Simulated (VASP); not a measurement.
# K2TeBr6 (Fm-3m) in VASP: single point with r2SCAN

Aim: the single point of K2TeBr6 with r2SCAN.

Program: VASP 6.6.1. These are calculated values, not measurements. Logs are shortened: lines on timing, memory, paths and dates and some standing lists are left out, and cuts for length are marked.

## Step 1: The cell of the first run

The structure is cubic, space group Fm-3m (No. 225). Conventional cell: a = 10.973 Å, b = 10.973 Å, c = 10.973 Å, α = 90.00°, β = 90.00°, γ = 90.00°. K (site symmetry -43m) has 12 Br at 3.88 Å and 4 Te at 4.75 Å within 5.1 Å. Within 3.6 Å of Te (site symmetry m-3m) lie 6 Br at 2.72 Å. Br (site symmetry 4mm) has 1 Te at 2.72 Å within 3.6 Å.

## Step 2: Single point, r2SCAN

POSCAR

```
K2TeBr6
1.0
    0.0000000000      5.4867110800      5.4867110800
    5.4867110800      0.0000000000      5.4867110800
    5.4867110800      5.4867110800      0.0000000000
K Te Br
2 1 6
Direct
    0.2500000000      0.2500000000      0.2500000000
    0.7500000000      0.7500000000      0.7500000000
    0.0000000000      0.0000000000      0.0000000000
    0.7520603422      0.2479396578      0.2479396578
    0.2479396578      0.7520603422      0.2479396578
    0.2479396578      0.7520603422      0.7520603422
    0.7520603422      0.2479396578      0.7520603422
    0.2479396578      0.2479396578      0.7520603422
    0.7520603422      0.7520603422      0.2479396578
```

INCAR.step1

```
SYSTEM = K2TeBr6
  ALGO = Normal
  EDIFF = 1E-4
  ENCUT = 520
  GGA = PE
  ISMEAR = -1
  LASPH = .True.
  LCHARG = .False.
  LREAL = .False.
  LWAVE = .True.
  NBANDS = 43
  NELM = 80
  PREC = Accurate
  SIGMA = 0.02
```

INCAR.step2

```
SYSTEM = K2TeBr6
  ALGO = Normal
  EDIFF = 1E-6
  ENCUT = 520
  ISIF = 2
  ISMEAR = -1
  ISTART = 1
  LASPH = .True.
  LCHARG = .False.
  LMIXTAU = .True.
  LREAL = .False.
  LWAVE = .False.
  METAGGA = R2SCAN
  NBANDS = 43
  NELM = 80
  PREC = Accurate
  SIGMA = 0.02
```

KPOINTS

```
k-points
0
Gamma
  6 6 6
  0 0 0
```

Potentials or basis: VASP PAW PBE potentials, release 64 (K_sv, Te, Br).

The run is started by

```
$ cat potpaw_PBE.64/K_sv/POTCAR potpaw_PBE.64/Te/POTCAR potpaw_PBE.64/Br/POTCAR > POTCAR
$ cp INCAR.step1 INCAR
$ mpirun -np 1 vasp_std > vasp.out
$ cp INCAR.step2 INCAR
$ mpirun -np 1 vasp_std > vasp.out
```

OUTCAR:

```text
SYSTEM = K2TeBr6
   EDIFF = 1E-6
   ENCUT = 520
   ISIF = 2
   ISMEAR = -1
   ISTART = 1
   LASPH = .True.
   LREAL = .False.
   METAGGA = R2SCAN
   NELM = 80
   PREC = Accurate

 ion  position               nearest neighbor table
   1  0.250  0.250  0.250-
   2  0.750  0.750  0.750-
   3  0.000  0.000  0.000-   4 2.72   5 2.72   6 2.72   7 2.72   8 2.72   9 2.72
   4  0.752  0.248  0.248-   3 2.72
   5  0.248  0.752  0.248-   3 2.72
   6  0.248  0.752  0.752-   3 2.72
   7  0.752  0.248  0.752-   3 2.72
   8  0.248  0.248  0.752-   3 2.72
   9  0.752  0.752  0.248-   3 2.72

  LATTYP: Found a face centered cubic cell.
 ALAT       =    10.9734221600

  Lattice vectors:

 A1 = (   0.0000000000,   5.4867110800,   5.4867110800)
 A2 = (   5.4867110800,   0.0000000000,   5.4867110800)
 A3 = (   5.4867110800,   5.4867110800,   0.0000000000)

Analysis of symmetry for initial positions (statically):
=====================================================================
 Subroutine PRICEL returns:
 Original cell was already a primitive cell.

 Routine SETGRP: Setting up the symmetry group for a
 face centered cubic supercell.

 Subroutine GETGRP returns: Found 48 space group operations
 (whereof 48 operations were pure point group operations)
 out of a pool of 48 trial point group operations.

The static configuration has the point symmetry O_h .

Analysis of symmetry for dynamics (positions and initial velocities):
=====================================================================
 Subroutine PRICEL returns:
 Original cell was already a primitive cell.

 Routine SETGRP: Setting up the symmetry group for a
 face centered cubic supercell.

 Subroutine GETGRP returns: Found 48 space group operations
 (whereof 48 operations were pure point group operations)
 out of a pool of 48 trial point group operations.

The dynamic configuration has the point symmetry O_h .

 Subroutine INISYM returns: Found 48 space group operations
 (whereof 48 operations are pure point group operations),
 and found     1 'primitive' translations

----------------------------------------------------------------------------------------

                                     Primitive cell

  volume of cell :     330.3439

  direct lattice vectors                    reciprocal lattice vectors
     0.000000000  5.486711080  5.486711080    -0.091129274  0.091129274  0.091129274
     5.486711080  0.000000000  5.486711080     0.091129274 -0.091129274  0.091129274
     5.486711080  5.486711080  0.000000000     0.091129274  0.091129274 -0.091129274

  length of vectors
     7.759381222  7.759381222  7.759381222     0.157840533  0.157840533  0.157840533

  position of ions in fractional coordinates (direct lattice)
     0.250000000  0.250000000  0.250000000
     0.750000000  0.750000000  0.750000000
     0.000000000  0.000000000  0.000000000
     0.752060342  0.247939658  0.247939658
     0.247939658  0.752060342  0.247939658
     0.247939658  0.752060342  0.752060342
     0.752060342  0.247939658  0.752060342
     0.247939658  0.247939658  0.752060342
     0.752060342  0.752060342  0.247939658

  ion indices of the primitive-cell ions
   primitive index   ion index
                 1           1
                 2           2
                 3           3
                 4           4
                 5           5
                 6           6
                 7           7
                 8           8
                 9           9

----------------------------------------------------------------------------------------

 KPOINTS: k-points

Automatic generation of k-mesh.
 Grid dimensions read from file:
 generate k-points for:    6    6    6

 Generating k-lattice:

  Cartesian coordinates                     Fractional coordinates (reciprocal lattice)
    -0.015188212  0.015188212  0.015188212     0.166666667  0.000000000  0.000000000
     0.015188212 -0.015188212  0.015188212     0.000000000  0.166666667  0.000000000
     0.015188212  0.015188212 -0.015188212     0.000000000  0.000000000  0.166666667

  Length of vectors
     0.026306756  0.026306756  0.026306756

  Shift w.r.t. Gamma in fractional coordinates (k-lattice)
     0.000000000  0.000000000  0.000000000

 Subroutine IBZKPT returns following result:
 ===========================================

 Found     16 irreducible k-points:

 Following reciprocal coordinates:
            Coordinates               Weight
  0.000000  0.000000  0.000000      1.000000
  0.166667  0.000000  0.000000      8.000000
  0.333333  0.000000  0.000000      8.000000
  0.500000  0.000000  0.000000      4.000000
  0.166667  0.166667  0.000000      6.000000
  0.333333  0.166667  0.000000     24.000000
[... 8 lines left out ...]
 -0.333333  0.333333  0.166667     24.000000
 -0.333333  0.500000  0.166667     12.000000
   k-points           NKPTS =     16   k-points in BZ     NKDIM =     16   number of bands    NBANDS=     43
   number of dos      NEDOS =    301   number of ions     NIONS =      9
   total plane-waves  NPLWV = 216000
   dimension x,y,z NGX =    60 NGY =   60 NGZ =   60
   dimension x,y,z NGXF=   120 NGYF=  120 NGZF=  120
   ions per type =               2   1   6
   NGX,Y,Z   is equivalent  to a cutoff of  12.86, 12.86, 12.86 a.u.
   NGXF,Y,Z  is equivalent  to a cutoff of  25.71, 25.71, 25.71 a.u.
 SYSTEM =  K2TeBr6
   PREC   = accura    normal or accurate (medium, high low for compatibility)
   ISTART =      1    job   : 0-new  1-cont  2-samecut
   ICHARG =      0    charge: 1-file 2-atom 10-const
   ISPIN  =      1    spin polarized calculation?
   LNONCOLLINEAR =      F non collinear calculations
   LSORBIT =      F    spin-orbit coupling
   LASPH  =      T    aspherical Exc in radial PAW
   ENCUT  =  520.0 eV  38.22 Ry    6.18 a.u.  14.43 14.43 14.43*2*pi/ulx,y,z
   NELM   =     80;   NELMIN=  2; NELMDL=  0     # of ELM steps
   EDIFF  = 0.1E-05   stopping-criterion for ELM
   LREAL  =      F    real-space projection
[... 7 lines left out ...]
   TEBEG  =    0.0;   TEEND  =   0.0 temperature during run
   PSTRESS=    0.0 pullay stress
   NELECT =      66.0000    total number of electrons
   NUPDOWN=      -1.0000    fix difference up-down
   EMIN   =  10.00;   EMAX   =-10.00  energy-range for DOS
   EFERMI =   0.00;   METHOD = LEGACY
   ISMEAR =    -1;   SIGMA  =   0.02  broadening in eV -4-tet -1-fermi 0-gaus
   EFERMI_NEDOS =   21; number of points for ismear=-14 and -15
   IALGO  =     38    algorithm
   IMIX   =      4    mixing-type and parameters
     AMIX     =   0.40;   BMIX     =  1.00
     AMIX_MAG =   1.60;   BMIX_MAG =  1.00
  volume/ion in A,a.u.               =      36.70       247.70
  Fermi-wavevector in a.u.,A,eV,Ry     =   0.957049  1.808560 12.462151  0.915942
  Thomas-Fermi vector in A             =   2.086032
   LORBIT       =      0    0 simple, 1 ext, 2 COOP (PROOUT), +10 PAW based schemes
   METAGGA = R2SCAN    functional components
   LHFCALC =     F    Hartree Fock is set to
   AEXX    =    0.0000 exact exchange contribution
   IVDW    =     0    specifies the selected vdW correction
   LEPSILON=     F    determine dielectric tensor
   LRPA    =     F    only Hartree local field effects (RPA)
 non-spin polarized calculation
  energy-cutoff  :      520.00
  volume of cell :      330.34
 maximum number of plane-waves:      8948
 NGX is ok and might be reduce to    60
   NGX = 29   NGY = 29   NGZ = 29

 number of electron      65.9999998 magnetization

 Free energy of the ion-electron system (eV)
  ---------------------------------------------------
  ext. energy  EPLUGINS =         0.00000000
  ---------------------------------------------------
  free energy    TOTEN  =      -127.22825068 eV

  energy without entropy =     -127.22825068  energy(sigma->0) =     -127.22825068

 E-fermi :  -0.0254     XC(G=0):  -7.8792

 val. band max:       -0.4685994933   @ k =  -0.3333   0.5000   0.1667
 cond. band min:       1.7421438490   @ k =   0.5000   0.0000   0.0000
 fundamental gap:      2.2107433423
 Fermi energy:        -0.0253693220

 k-point     1 :       0.0000    0.0000    0.0000
  band No.  band energies     occupation
      1     -30.9348      2.00000
      2     -30.9344      2.00000
      3     -15.6399      2.00000
      4     -14.6014      2.00000
      5     -14.6014      2.00000
      6     -14.6014      2.00000
[... 35 lines left out ...]
     42       6.4670      0.00000
     43       6.4670      0.00000

 k-point     2 :       0.1667    0.0000    0.0000
  band No.  band energies     occupation
      1     -30.9348      2.00000
      2     -30.9345      2.00000
      3     -15.6241      2.00000
      4     -14.6365      2.00000
      5     -14.5909      2.00000
      6     -14.5909      2.00000
[... 35 lines left out ...]
     42       6.6325      0.00000
     43       6.6325      0.00000

 k-point     3 :       0.3333    0.0000    0.0000
  band No.  band energies     occupation
      1     -30.9347      2.00000
      2     -30.9345      2.00000
      3     -15.5895      2.00000
      4     -14.7080      2.00000
      5     -14.5655      2.00000
      6     -14.5655      2.00000
[... 35 lines left out ...]
     42       7.0321      0.00000
     43       7.0340      0.00000

 k-point     4 :       0.5000    0.0000    0.0000
  band No.  band energies     occupation
      1     -30.9346      2.00000
      2     -30.9346      2.00000
      3     -15.5705      2.00000
      4     -14.7449      2.00000
      5     -14.5489      2.00000
      6     -14.5489      2.00000
[... 495 lines left out ...]
     42       7.0072      0.00000
     43       7.2449      0.00000

 k-point    15 :      -0.3333    0.3333    0.1667
  band No.  band energies     occupation
      1     -30.9346      2.00000
      2     -30.9346      2.00000
      3     -15.5543      2.00000
      4     -14.6990      2.00000
      5     -14.6016      2.00000
      6     -14.5900      2.00000
[... 35 lines left out ...]
     42       7.2594      0.00000
     43       7.3694      0.00000

 k-point    16 :      -0.3333    0.5000    0.1667
  band No.  band energies     occupation
      1     -30.9346      2.00000
      2     -30.9346      2.00000
      3     -15.5492      2.00000
      4     -14.6608      2.00000
      5     -14.6191      2.00000
      6     -14.6151      2.00000
[... 35 lines left out ...]
     42       7.3487      0.00000
     43       7.4383      0.00000

------------------------ aborting loop because EDIFF is reached ----------------------------------------

  FORCE on cell =-STRESS in cart. coord.  units (eV):
  Direction    XX          YY          ZZ          XY          YZ          ZX
  --------------------------------------------------------------------------------------
  -------------------------------------------------------------------------------------
  Total       -1.4328567     -1.4328567     -1.4328567      0.0000000     -0.0000000     -0.0000000
  in kB       -6.9493962     -6.9493962     -6.9493962      0.0000000     -0.0000000     -0.0000000
  external PRESSURE =      -6.9493962 kB  Pullay stress =       0.0000000 kB

 VOLUME and BASIS-vectors are now :
 -----------------------------------------------------------------------------
  energy-cutoff  :      520.00
  volume of cell :      330.34
      direct lattice vectors                 reciprocal lattice vectors
     0.000000000  5.486711080  5.486711080    -0.091129274  0.091129274  0.091129274
     5.486711080  0.000000000  5.486711080     0.091129274 -0.091129274  0.091129274
     5.486711080  5.486711080  0.000000000     0.091129274  0.091129274 -0.091129274

 POSITION                                       TOTAL-FORCE (eV/Angst)
 -----------------------------------------------------------------------------------
      2.74336      2.74336      2.74336        -0.000000     -0.000000     -0.000000
      8.23007      8.23007      8.23007         0.000000      0.000000      0.000000
      0.00000      0.00000      0.00000         0.000000     -0.000000      0.000000
      2.72075      5.48671      5.48671        -0.018083     -0.000000      0.000000
      5.48671      2.72075      5.48671         0.000000     -0.018083      0.000000
      8.25268      5.48671      5.48671         0.018083     -0.000000      0.000000
      5.48671      8.25268      5.48671         0.000000      0.018083      0.000000
      5.48671      5.48671      2.72075         0.000000     -0.000000     -0.018083
      5.48671      5.48671      8.25268         0.000000     -0.000000      0.018083
 -----------------------------------------------------------------------------------
    total drift:                               -0.000000     -0.000000     -0.000000

  FREE ENERGIE OF THE ION-ELECTRON SYSTEM (eV)
  ---------------------------------------------------
  free  energy   TOTEN  =      -127.2282506787 eV

  energy  without entropy=     -127.2282506787  energy(sigma->0) =     -127.22825068
```

Run time: 22 min. Hardware: 1 thread of Intel Xeon Platinum 8259CL at 2.50GHz (Skylake/Cascade Lake), shared host; peak memory 0.65 GiB.

Results:

```yaml
Free_energy: -127.2283 eV
Pressure: -0.7 GPa
Largest_force: 0.018 eV/Å
Band_gap_on_the_k_mesh: 2.21 eV (least direct gap 2.45 eV)
```

Forces in eV/Å, atoms in the order of the input:
```
K    0.000  0.000  0.000
K    0.000  0.000  0.000
Te   0.000  0.000  0.000
Br  -0.018  0.000  0.000
Br   0.000 -0.018  0.000
Br   0.018  0.000  0.000
Br   0.000  0.018  0.000
Br   0.000  0.000 -0.018
Br   0.000  0.000  0.018
```

Levels at points of the mesh, in eV from the valence-band top:
| k point | band 29 | band 30 | band 31 | band 32 | band 33 | band 34 | band 35 | band 36 | band 37 | band 38 |
| --- | --- | --- | --- | --- | --- | --- | --- | --- | --- | --- |
| (0.00, 0.00, 0.00) | -1.11 | -1.11 | -0.50 | -0.50 | -0.50 | 2.73 | 2.73 | 2.73 | 4.45 | 5.62 |
| (0.50, 0.00, 0.00) | -0.93 | -0.83 | -0.83 | -0.80 | -0.24 | 2.21 | 3.36 | 3.36 | 5.88 | 6.03 |
| (0.50, 0.50, 0.00) | -1.33 | -1.15 | -1.15 | -0.51 | 0.00 | 3.02 | 3.02 | 3.23 | 6.40 | 6.42 |

Caveat: the PAW data sets were made with another functional, which shifts forces and pressure a little; spin-orbit coupling is left out, which moves the levels of the heavy elements. A k mesh can miss the band edges.
